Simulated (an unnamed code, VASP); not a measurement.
**Cross-check of TaN between VASP and the unnamed code**

One calculation is typed for both programs; each brings its own data sets. How far apart do they land? The cell is taken from a series of runs on this material, whose earlier steps may have relaxed, scaled, displaced or heated it; both programs get it as it stands.

Program: the unnamed code. Level of theory: plane waves, with VASP 6.6.1 beside it; PBEsol. Results are calculated unless marked as measured.

## (1) The starting structure

Symmetry: R-3m, No. 166, trigonal system. The conventional cell has a = 3.001 Å, b = 3.001 Å, c = 7.926 Å, α = 90.00°, β = 90.00°, γ = 120.00°. Nearest to N lie 6 Ta at 2.18 Å. Nearest to Ta lie 6 N at 2.18 Å. Farther neighbours and most contacts between anions are not listed.

## (2) VASP: zone-centre phonons, PBEsol

Second derivatives magnify differences that forces hide, and they need a tight electronic threshold.

Lines of VASP's logs that name or quote its potential files are left out.

INCAR

```
SYSTEM = TaN
PREC = Accurate
ENCUT = 600
EDIFF = 1E-08
NELM = 120
ISMEAR = 1
SIGMA = 0.2
LREAL = .FALSE.
ALGO = Normal
GGA = PS
NBANDS = 14
LASPH = .TRUE.
LORBIT = 11
LWAVE = .FALSE.
LCHARG = .FALSE.
ISIF = 2
IBRION = 8
GGA_COMPAT = .FALSE.
KPAR = 2
```

POSCAR

```
TaN
1.0
    0.1108610817      2.2326329946      2.2326329946
    2.2326329946      0.1108610817      2.2326329946
    2.2326329946      2.2326329946      0.1108610817
N Ta
1 1
Direct
    0.0000000000      0.0000000000      0.0000000000
    0.5000000000      0.5000000000      0.5000000000
```

KPOINTS

```
Automatic mesh
0
Gamma
16 16 16
0 0 0
```

The projector-augmented-wave data sets are N and Ta_pv (PBE family, release 64).

On the command line:

```sh
$ mpirun -np 2 vasp_std
```

Numbers of over 12 decimals in the logs are rounded to 6 here.

What it wrote:

```text
[banner, memory and clock lines left out]
running    2 mpi-ranks, on    1 nodes
 distrk:  each k-point on    1 cores,    2 groups
 distr:  one band on    1 cores,    1 groups

 POSCAR found type information on POSCAR N Ta
 POSCAR found :  2 types and       2 ions
|                                                                             |
|               ----> ADVICE to this user running VASP <----                  |
|                                                                             |
|     You enforced a specific xc type in the INCAR file but a different       |
|     [... a line on the potential file left out ...]
|     I HOPE YOU KNOW WHAT YOU ARE DOING!                                     |
|                                                                             |

 LDA part: xc-table for (Slater+PW92), standard interpolation
 POSCAR, INCAR and KPOINTS ok, starting setup
 FFT: planning ... GRIDC
 FFT: planning ... GRID_SOFT
 FFT: planning ... GRID
 WAVECAR not read
 entering main loop
       N       E                     dE             d eps       ncg     rms          rms(c)
DAV:   1     0.971498075746E+02    0.97150E+02   -0.97740E+03 11676   0.136E+03
DAV:   2    -0.226730117317E+02   -0.11982E+03   -0.11284E+03 14196   0.344E+02
DAV:   3    -0.259504727611E+02   -0.32775E+01   -0.32308E+01 13726   0.537E+01
DAV:   4    -0.259682373969E+02   -0.17765E-01   -0.17756E-01 13482   0.400E+00
DAV:   5    -0.259683498071E+02   -0.11241E-03   -0.11241E-03 13732   0.296E-01    0.258E+01
DAV:   6    -0.232906230047E+02    0.26777E+01   -0.56548E+00 13938   0.278E+01    0.109E+01
DAV:   7    -0.232135381881E+02    0.77085E-01   -0.38986E-01 14550   0.605E+00    0.737E+00
DAV:   8    -0.231800761979E+02    0.33462E-01   -0.12878E-01 14094   0.333E+00    0.157E+00
DAV:   9    -0.231755354915E+02    0.45407E-02   -0.12338E-02 13038   0.997E-01    0.319E-01
DAV:  10    -0.231754202194E+02    0.11527E-03   -0.50950E-04 16012   0.286E-01    0.115E-01
DAV:  11    -0.231753860841E+02    0.34135E-04   -0.59539E-05 13422   0.851E-02    0.160E-02
DAV:  12    -0.231753861134E+02   -0.29313E-07   -0.35996E-06 15096   0.198E-02    0.124E-03
DAV:  13    -0.231753860021E+02    0.11127E-06   -0.15619E-07 13076   0.336E-03    0.605E-04
DAV:  14    -0.231753859739E+02    0.28192E-07   -0.62581E-09 10332   0.106E-03    0.208E-04
DAV:  15    -0.231753859703E+02    0.35780E-08   -0.90589E-10  6858   0.463E-04
   1 F= -.23175386E+02 E0= -.23175337E+02  d E =-.147273E-03
 Linear response reoptimize wavefunctions to high precision
DAV:   1    -0.231753859698E+02    0.50863E-09   -0.83829E-11  9024   0.103E-04
DAV:   2    -0.231753859698E+02   -0.56843E-11   -0.62961E-12  6612   0.315E-05
 Linear response DOF=           2
 Linear response progress:
  Degree of freedom:   1/  2
       N       E                     dE             d eps       ncg     rms          rms(c)
RMM:   1    -0.235808020851E+00   -0.23581E+00    0.15071E-01 68952   0.299E+00
RMM:   2    -0.231364002802E+00    0.44440E-02   -0.41675E-03 52294   0.530E-01    0.151E-01
RMM:   3    -0.232255794915E+00   -0.89179E-03   -0.87984E-04 47745   0.185E-01    0.766E-02
RMM:   4    -0.233602152688E+00   -0.13464E-02   -0.43640E-04 48939   0.128E-01    0.225E-02
RMM:   5    -0.233703990319E+00   -0.10184E-03   -0.20494E-05 55623   0.357E-02    0.275E-03
RMM:   6    -0.233707082006E+00   -0.30917E-05   -0.20274E-06 55606   0.776E-03    0.991E-04
RMM:   7    -0.233696507336E+00    0.10575E-04   -0.20989E-07 55715   0.231E-03    0.400E-04
RMM:   8    -0.233698165030E+00   -0.16577E-05   -0.29650E-08 60153   0.805E-04    0.115E-04
RMM:   9    -0.233696995216E+00    0.11698E-05   -0.11148E-09 58037   0.285E-04    0.291E-05
RMM:  10    -0.233696829034E+00    0.16618E-06   -0.11790E-08 63685   0.909E-05    0.156E-05
RMM:  11    -0.233696876525E+00   -0.47491E-07   -0.71216E-09 59115   0.310E-05    0.424E-06
RMM:  12    -0.233696906111E+00   -0.29586E-07   -0.41400E-09 59140   0.124E-05    0.372E-06
RMM:  13    -0.233696902110E+00    0.40005E-08   -0.94401E-09 48743   0.634E-06    0.825E-07
 first order change of Fermi-energy  -0.73610E-04
 force on displaced ion       1 direction 1 :  -9.300  -0.659  -0.659
 Linear response progress:
  Degree of freedom:   2/  2
       N       E                     dE             d eps       ncg     rms          rms(c)
RMM:   1    -0.135640503656E+00   -0.13564E+00    0.11443E+01 31896   0.246E+01
RMM:   2    -0.164477852964E+00   -0.28837E-01   -0.26549E-02 48653   0.149E+00    0.113E-01
RMM:   3    -0.163733527662E+00    0.74433E-03   -0.21047E-03 57691   0.298E-01    0.516E-02
RMM:   4    -0.163219361215E+00    0.51417E-03   -0.18344E-04 62399   0.943E-02    0.188E-02
RMM:   5    -0.163015649983E+00    0.20371E-03   -0.16600E-05 62847   0.257E-02    0.500E-03
RMM:   6    -0.162998523140E+00    0.17127E-04   -0.23770E-06 60149   0.875E-03    0.841E-04
RMM:   7    -0.162995172404E+00    0.33507E-05   -0.75724E-07 63250   0.255E-03    0.323E-04
RMM:   8    -0.162996862635E+00   -0.16902E-05   -0.62068E-07 66560   0.882E-04    0.957E-05
RMM:   9    -0.162997801270E+00   -0.93863E-06   -0.35983E-07 63695   0.331E-04    0.358E-05
RMM:  10    -0.162998203485E+00   -0.40222E-06   -0.22284E-07 60476   0.186E-04    0.843E-06
RMM:  11    -0.162998226085E+00   -0.22600E-07   -0.13159E-07 68508   0.882E-05    0.587E-06
RMM:  12    -0.162998251869E+00   -0.25783E-07   -0.77719E-08 63232   0.451E-05    0.112E-06
RMM:  13    -0.162998250373E+00    0.14950E-08   -0.39296E-08 57655   0.255E-05    0.774E-07
 first order change of Fermi-energy   0.27871E-03
 force on displaced ion       2 direction 1 :  -9.294  -0.659  -0.659
 Linear response finished
```

From OUTCAR (step 2):

```text
ion  position               nearest neighbor table
   1  0.000  0.000  0.000-   2 2.18   2 2.18   2 2.18   2 2.18   2 2.18   2 2.18
   2  0.500  0.500  0.500-   1 2.18   1 2.18   1 2.18   1 2.18   1 2.18   1 2.18

  LATTYP: Found a trigonal (rhomboedric) cell.
 ALAT       =     3.1593654991
 COS(alpha) =     0.5489780797

 Subroutine GETGRP returns: Found 12 space group operations
 (whereof 12 operations were pure point group operations)

The static configuration has the point symmetry D_3d.

 Found    417 irreducible k-points:

   k-points           NKPTS =    417   k-points in BZ     NKDIM =    417   number of bands    NBANDS=     14

   dimension x,y,z NGX =    28 NGY =   28 NGZ =   28
   dimension x,y,z NGXF=    56 NGYF=   56 NGZF=   56

   ENCUT  =  600.0 eV  44.10 Ry    6.64 a.u.   6.31  6.31  6.31*2*pi/ulx,y,z

   NELECT =      16.0000    total number of electrons

 k-points in reciprocal lattice and weights: Automatic mesh
   0.00000000  0.00000000  0.00000000       0.000
   0.06250000  0.00000000 -0.00000000       0.001
   0.12500000  0.00000000 -0.00000000       0.001
   0.18750000  0.00000000 -0.00000000       0.001
   0.25000000  0.00000000 -0.00000000       0.001
   0.31250000  0.00000000  0.00000000       0.001
   0.37500000  0.00000000 -0.00000000       0.001
   0.43750000  0.00000000  0.00000000       0.001
   0.50000000  0.00000000 -0.00000000       0.001
[...]
-0.43750000  0.50000000  0.43750000       0.001
   0.50000000  0.50000000  0.50000000       0.000

 average (electrostatic) potential at core
       1 -61.0044       2 -34.1869

  Total        0.9444558      0.9444558      0.9444558     -0.3865063     -0.3865063     -0.3865063
  in kB       73.4508354     73.4508354     73.4508354    -30.0587999    -30.0587999    -30.0587999
  external PRESSURE =      73.4508354 kB  Pullay stress =       0.0000000 kB

  energy-cutoff  :      600.00
  volume of cell :       20.60
      direct lattice vectors                 reciprocal lattice vectors
     0.110861082  2.232632995  2.232632995    -0.241360996  0.229943198  0.229943198
     2.232632995  0.110861082  2.232632995     0.229943198 -0.241360996  0.229943198
     2.232632995  2.232632995  0.110861082     0.229943198  0.229943198 -0.241360996

 POSITION                                       TOTAL-FORCE (eV/Angst)
 -----------------------------------------------------------------------------------
      0.00000      0.00000      0.00000         0.000000      0.000000     -0.000000
      2.28806      2.28806      2.28806        -0.000000     -0.000000      0.000000
 -----------------------------------------------------------------------------------
    total drift:                                0.000000      0.000000      0.000000

 Eigenvectors and eigenvalues of the dynamical matrix
 ----------------------------------------------------

   1 f  =   14.131123 THz    88.788462 2PiTHz  471.363511 cm-1    58.441601 meV
             X         Y         Z           dx          dy          dz
      0.000000  0.000000  0.000000     0.556245    0.556245    0.556245
      2.288064  2.288064  2.288064    -0.154676   -0.154676   -0.154676

   2 f  =   12.747009 THz    80.091818 2PiTHz  425.194443 cm-1    52.717368 meV
             X         Y         Z           dx          dy          dz
      0.000000  0.000000  0.000000    -0.458843    0.782782   -0.323939
      2.288064  2.288064  2.288064     0.127596   -0.217678    0.090082

   3 f  =   12.747009 THz    80.091818 2PiTHz  425.194443 cm-1    52.717368 meV
             X         Y         Z           dx          dy          dz
      0.000000  0.000000  0.000000     0.638966    0.077887   -0.716852
      2.288064  2.288064  2.288064    -0.177685   -0.021659    0.199344

   4 f/i=    0.000981 THz     0.006163 2PiTHz    0.032718 cm-1     0.004056 meV
             X         Y         Z           dx          dy          dz
      0.000000  0.000000  0.000000     0.117032    0.101538   -0.218570
      2.288064  2.288064  2.288064     0.420853    0.365136   -0.785989

   5 f/i=    0.000981 THz     0.006163 2PiTHz    0.032718 cm-1     0.004056 meV
             X         Y         Z           dx          dy          dz
      0.000000  0.000000  0.000000    -0.184814    0.193760   -0.008945
      2.288064  2.288064  2.288064    -0.664603    0.696771   -0.032168

   6 f/i=    0.001225 THz     0.007697 2PiTHz    0.040864 cm-1     0.005066 meV
             X         Y         Z           dx          dy          dz
      0.000000  0.000000  0.000000    -0.154676   -0.154676   -0.154676
      2.288064  2.288064  2.288064    -0.556245   -0.556245   -0.556245

 ELASTIC MODULI CONTR FROM IONIC RELAXATION (kBar)
 Direction    XX          YY          ZZ          XY          YZ          ZX
 --------------------------------------------------------------------------------
 XX           0.0000      0.0000      0.0000      0.0000      0.0000      0.0000
 YY           0.0000      0.0000      0.0000      0.0000      0.0000      0.0000
 ZZ           0.0000      0.0000      0.0000      0.0000      0.0000      0.0000
 XY           0.0000      0.0000      0.0000      0.0000      0.0000      0.0000
 YZ           0.0000      0.0000      0.0000      0.0000      0.0000      0.0000
 ZX           0.0000      0.0000      0.0000      0.0000      0.0000      0.0000
 --------------------------------------------------------------------------------
```

Energies printed during the response cycles are not total energies of the cell.

## (3) the unnamed code: zone-centre phonons, PBEsol

The unnamed code runs on its PAW soft_1 files.

The same cell, functional, mesh and smearing now go to the unnamed code, which takes its cutoff from its data sets.

input.yaml

```yaml
crystal:
  lattice:
    - [0.1108610817, 2.2326329946, 2.2326329946]
    - [2.2326329946, 0.1108610817, 2.2326329946]
    - [2.2326329946, 2.2326329946, 0.1108610817]
  atoms:
    - { symbol: "N", position: [0.0, 0.0, 0.0] }
    - { symbol: Ta, position: [0.5, 0.5, 0.5] }
kpoints:
  mp_grid: { grid: [16, 16, 16] }
hamiltonian:
  xc: pbesol
  pseudopotentials: { kind: paw, paw: { folder: soft_1 }, xc_functional: pbe }
scf:
  occupations: { method: methfessel_paxton, width: 0.2 }
output:
  eigenvalues: true
phonons:
  method: dfpt
```

On the command line:

```sh
$ dft run input.yaml --threads 4 --pin off --max-ram 10240MiB --backend cpu --events-out ev --progress --plain --runs-dir out
```

What it wrote:

```text
Engine: dft, x86_64-unknown-linux-gnu
Pseudopotentials: kind: paw
Pseudopotential: N, paw, valence charge 5, recommended cutoff 420 eV (normal), soft_1/N.paw
Pseudopotential: Ta, paw, valence charge 13, recommended cutoff 420 eV (normal), soft_1/Ta.paw
Functional definition: PBEsol
  exchange = pbesol_x
  correlation = pbesol_c
Crystal: 2 atoms, lattice volume = 20.601 Å³
Basis set: ecut = 420 eV, 399 PW (Γ), exchange–correlation on 48×48×48 points (8 copies of the dense FFT grid, shifted against one another)
Bands: 13, of which v1, the nominal top of the filled ones, is band 9 counted from 1 (8 counted from 0)
Symmetry: 12 space group operations
k-points: 1098 of 4096 (irreducible under 2 space group operations, time reversal used)
Non-local potential: N, projectors of the file, l = 0: 2, l = 1: 2, l = 2: 1
Non-local potential: Ta, projectors of the file, l = 0: 3, l = 1: 2, l = 2: 2, l = 3: 1
PAW form: soft (Blöchl's): semilocal exchange-correlation on the pseudo side does not see the compensation charge
PAW frozen core: N, regenerated for the run's functional, and the local potential with it (the file was generated under x = pbe(κ = 0.804, μ = 0.219515), c = pbe(β = 0.066725))
PAW frozen core: Ta, regenerated for the run's functional, and the local potential with it (the file was generated under x = pbe(κ = 0.804, μ = 0.219515), c = pbe(β = 0.066725))
PAW one-centre angular grid: N, 110 points (default); XC on 64 Gauss nodes
PAW one-centre angular grid: Ta, 590 points (default); XC on 64 Gauss nodes
Initial density: superposition of atomic densities (chi_scale 0.1, normalization cell, long waves kept (reshape's long-wave potential 0.00 eV rms))
Initial wavefunctions: pseudopotential atomic-orbital guess
Functional: x = pbesol(κ = 0.804, μ = 0.123457), c = pbesol(β = 0.046)
SCF iter   1: F=—  HF=-10188.047224 eV  |F-HF|=—  |Δ(HF+E_count)|=         —  Δρ=5.01e-2  dr2=5.08e-1  ethr=3.10e-3  ⟨swp⟩=5.0  Hψ=152532  notcnv=0
automatic band count: the SCF goes on with 17 bands, as 13 were too few: the levels above may hold too much charge
preconditioner: auto → none  [metal: Δε(μ)=0.008 eV  Ē_g=16.197 eV  σ=0.200 eV  W_gap=0.03  n_scr=8 (ndim 8)  ℏωp=25.9 eV  f_vac=0.000  D(μ)=0.66/eV (n_scr^D=2)  sad-step TF]
SCF iter   2: F=—  HF=-10188.012898 eV  |F-HF|=—  |Δ(HF+E_count)|=   3.43e-2  S|Δr|=    0.00e0  Δρ=3.55e-2  dr2=2.88e-1  ethr=2.82e-3  ⟨swp⟩=1.0  Hψ=27450  notcnv=0
SCF iter   3: F=—  HF=-10187.946370 eV  |F-HF|=—  |Δ(HF+E_count)|=   6.65e-2  S|Δr|=    0.00e0  Δρ=2.98e-3  dr2=4.49e-4  ethr=1.60e-3  ⟨swp⟩=2.5  Hψ=25085  notcnv=0
SCF iter   4: F=—  HF=-10187.946646 eV  |F-HF|=—  |Δ(HF+E_count)|=   2.75e-4  S|Δr|=    0.00e0  Δρ=5.82e-4  dr2=7.85e-5  ethr=2.49e-6  ⟨swp⟩=2.7  Hψ=34192  notcnv=0  defer=1479
SCF iter   5: F=—  HF=-10187.946630 eV  |F-HF|=—  |Δ(HF+E_count)|=   1.55e-5  S|Δr|=    0.00e0  Δρ=7.68e-5  dr2=1.17e-6  ethr=4.36e-7  ⟨swp⟩=2.4  Hψ=22095  notcnv=0  defer=1479
SCF iter   6: F=—  HF=-10187.946630 eV  |F-HF|=—  |Δ(HF+E_count)|=   4.46e-7  S|Δr|=    0.00e0  Δρ=1.26e-5  dr2=6.85e-9  ethr=6.47e-9  ⟨swp⟩=2.4  Hψ=23390  notcnv=0  defer=1647
SCF iter   7: F=—  HF=-10187.946630 eV  |F-HF|=—  |Δ(HF+E_count)|=   4.46e-9  S|Δr|=    0.00e0  Δρ=1.06e-6  dr2=7.32e-11  ethr=3.81e-11  ⟨swp⟩=2.4  Hψ=25042  notcnv=0  defer=1647
SCF iter   8: F=-10187.946630 eV  HF=-10187.946630 eV  |F-HF|=7.28e-12  |Δ(HF+E_count)|=  2.73e-11  S|Δr|=    0.00e0  Δρ=1.24e-7  dr2=2.19e-12  ethr=1.00e-12  ⟨swp⟩=9.5  Hψ=84950  notcnv=0
SCF 1 converged in 8 iterations: F = -10187.946630 eV  dr2 = 2.19e-12
  greatest PAW one-centre occupation: 0.999 electrons in one spin orbital (limit 2), on the Ta atom at site 1 (counted from 0), in its partial waves of l = 0
DFPT response loops at Γ: preconditioner auto → Kerker (q_TF=auto, 2.668 Å⁻¹) (partly filled bands, converged f_vac=0.000); β = 1.00, the filter's whole step (`scf.mixing.beta` (0.50) is not read by the response loops under this deck's `scf.mixing.preconditioner`; to damp them name `kerker` or `kerker_dos`, under which they read `scf.mixing.beta`, and type it under 1.00, their step now; both keys bind the ground state too); Broyden in place of MSR1
SCF converged after 8 iterations
Stability not checked: this state was not tested for a lower state beside it, because cold or Methfessel-Paxton smearing, or corrected tetrahedra, fill the levels in a way that the test cannot read (fill_not_monotonic; see scf.lower_state_search)
Free energy (F): -10187.946630 eV
Harris-Foulkes:  -10187.946630 eV  (|F-HF|=7.28e-12)
Internal energy: -10187.946610 eV  (E = F + TS)
E sigma→0 (E₀):  -10187.946625 eV
Entropy (-TS):   -0.000020 eV (-0.010 meV/atom)
Fermi energy:    22.092098 eV
--- Per-component energies (eV) ---
  E_band       = -36.464086
  E_kinetic    = 526.960600
  E_local      = -548.624369  (includes V_loc(G=0)·N_el)
  E_nonlocal   = 26.615250
  E_hartree    = 197.642374
  E_xc         = -379.804909
  E_vxc        = -311.262533  (∫ρ·V_xc dr)
  E_paw        = -8304.847143  (= ΣΔE_a)
  E_vpaw       = -125.438673  (= ΣTr[D̂ρ^β])
  E_aug_tail   = 0.000931  (compensation charges beyond the density's cutoff)
  E_ewald      = -1706.131156
  E_core_change = 0.241812  (= ΣΔE_core)
  E_smearing   = -0.000020  (= −TS)
  E_closure    = 0.000000  (closes the sum)
  Σ components = -10187.946630   (vs F -10187.946630, Δ=0.00e0)
--- Band table (eV; the first three rows and the last of 1098) ---
  k-point 0: bands = [... 5 lower, 17.9835, 18.4627, 18.4627, 19.0776, 20.3004, 20.3004, 22.3128, 22.3128, ... 4 higher]
  k-point 1: bands = [... 5 lower, 17.5931, 17.9469, 18.1263, 19.2986, 20.4392, 20.4616, 22.7273, 22.7383, ... 4 higher]
  k-point 2: bands = [... 5 lower, 16.7874, 16.9150, 17.4125, 19.7327, 20.7010, 20.8186, 23.7344, 23.7436, ... 4 higher]
  k-point 1097: bands = [... 5 lower, 11.4571, 14.8704, 14.8704, 23.7649, 23.7649, 23.8107, 26.3502, 29.5662, ... 4 higher]
--- Phonons (Γ-DFPT): 2 representative perturbations + reference, on 1098 of 4096 k-points (Σ response iterations 6) ---
  k mesh reduced under 2 symmetry operations, with k and −k counted as one. Each operation leaves every solved perturbation unchanged. A smaller set is not used because it would not reduce the number of displacements times k-points to solve
  ASR residual: 9.494e-5 → 0.000e0 eV/Å²; symmetrization residual: 6.909e-7 eV/Å²
  ASR residual per site (eV/Å²): 5.80e-5 9.49e-5
  Γ frequencies (cm⁻¹): 0.00 0.00 0.00 424.79 424.79 469.86
  non-analytic LO–TO correction: not included (Born effective charges unavailable; polar crystals: no LO–TO splitting at Γ)
```

The job ended after 17 s (4 threads of Intel Xeon Platinum 8488C (Sapphire Rapids), shared host; peak memory 1.3 GiB).

In the SCF lines HF is the Harris–Foulkes energy and dr2 the Hartree energy of the density residual, in eV; the loop may stop once dr2 is under the threshold and the program's other checks hold. Hψ counts applications of the Hamiltonian.

## (4) Comparison

Known differences besides the potentials themselves: the data sets hold 18 valence electrons in the unnamed code (on its PAW soft_1 files) and 16 in VASP; the cutoff is 420 eV in the unnamed code and 600 eV in VASP; the unnamed code makes its cores anew for this functional, VASP keeps those of its PBE data sets. Total energies have different zeros and are not compared.

Both answers:

```
                  quantity  unnamed  VASP  difference
optical mode 1 to 2 (cm⁻¹)   424.8  425.2     -0.10 %
     optical mode 3 (cm⁻¹)   469.9  471.4     -0.32 %
```

Modes are paired by rising frequency, not by their patterns, so a pair may set unlike modes beside each other; they are those without the splitting of longitudinal modes.

## (5) Results

```
r.m.s. difference of the optical zone-centre modes, each program's sorted by frequency (zone-centre phonons, PBEsol) : 0.93 cm⁻¹
```

**Reading.** The r.m.s. difference of the optical zone-centre modes, each program's sorted by frequency is 0.93 cm⁻¹ (zone-centre phonons, PBEsol). The data sets hold unlike numbers of valence electrons (18 in the unnamed code and 16 in VASP), so part of the differences may come from the potentials. How closely two codes agree says nothing of how well the functional describes the real material.

[Lines on the potential files, build, host, timing and source positions are cut from VASP's logs without a mark.]

[Logs are printed without paths, hosts, clocks, repeated set-up lines and the standing remarks that a program may print on its own settings, such as how far it seeks lower states.]

[Hosts, paths, dates, database ids (printed as entryN), source tags and the programs' standing remarks are cut or masked in the printed files.]

[VASP runs that did not converge can be left out without a line of their own.]
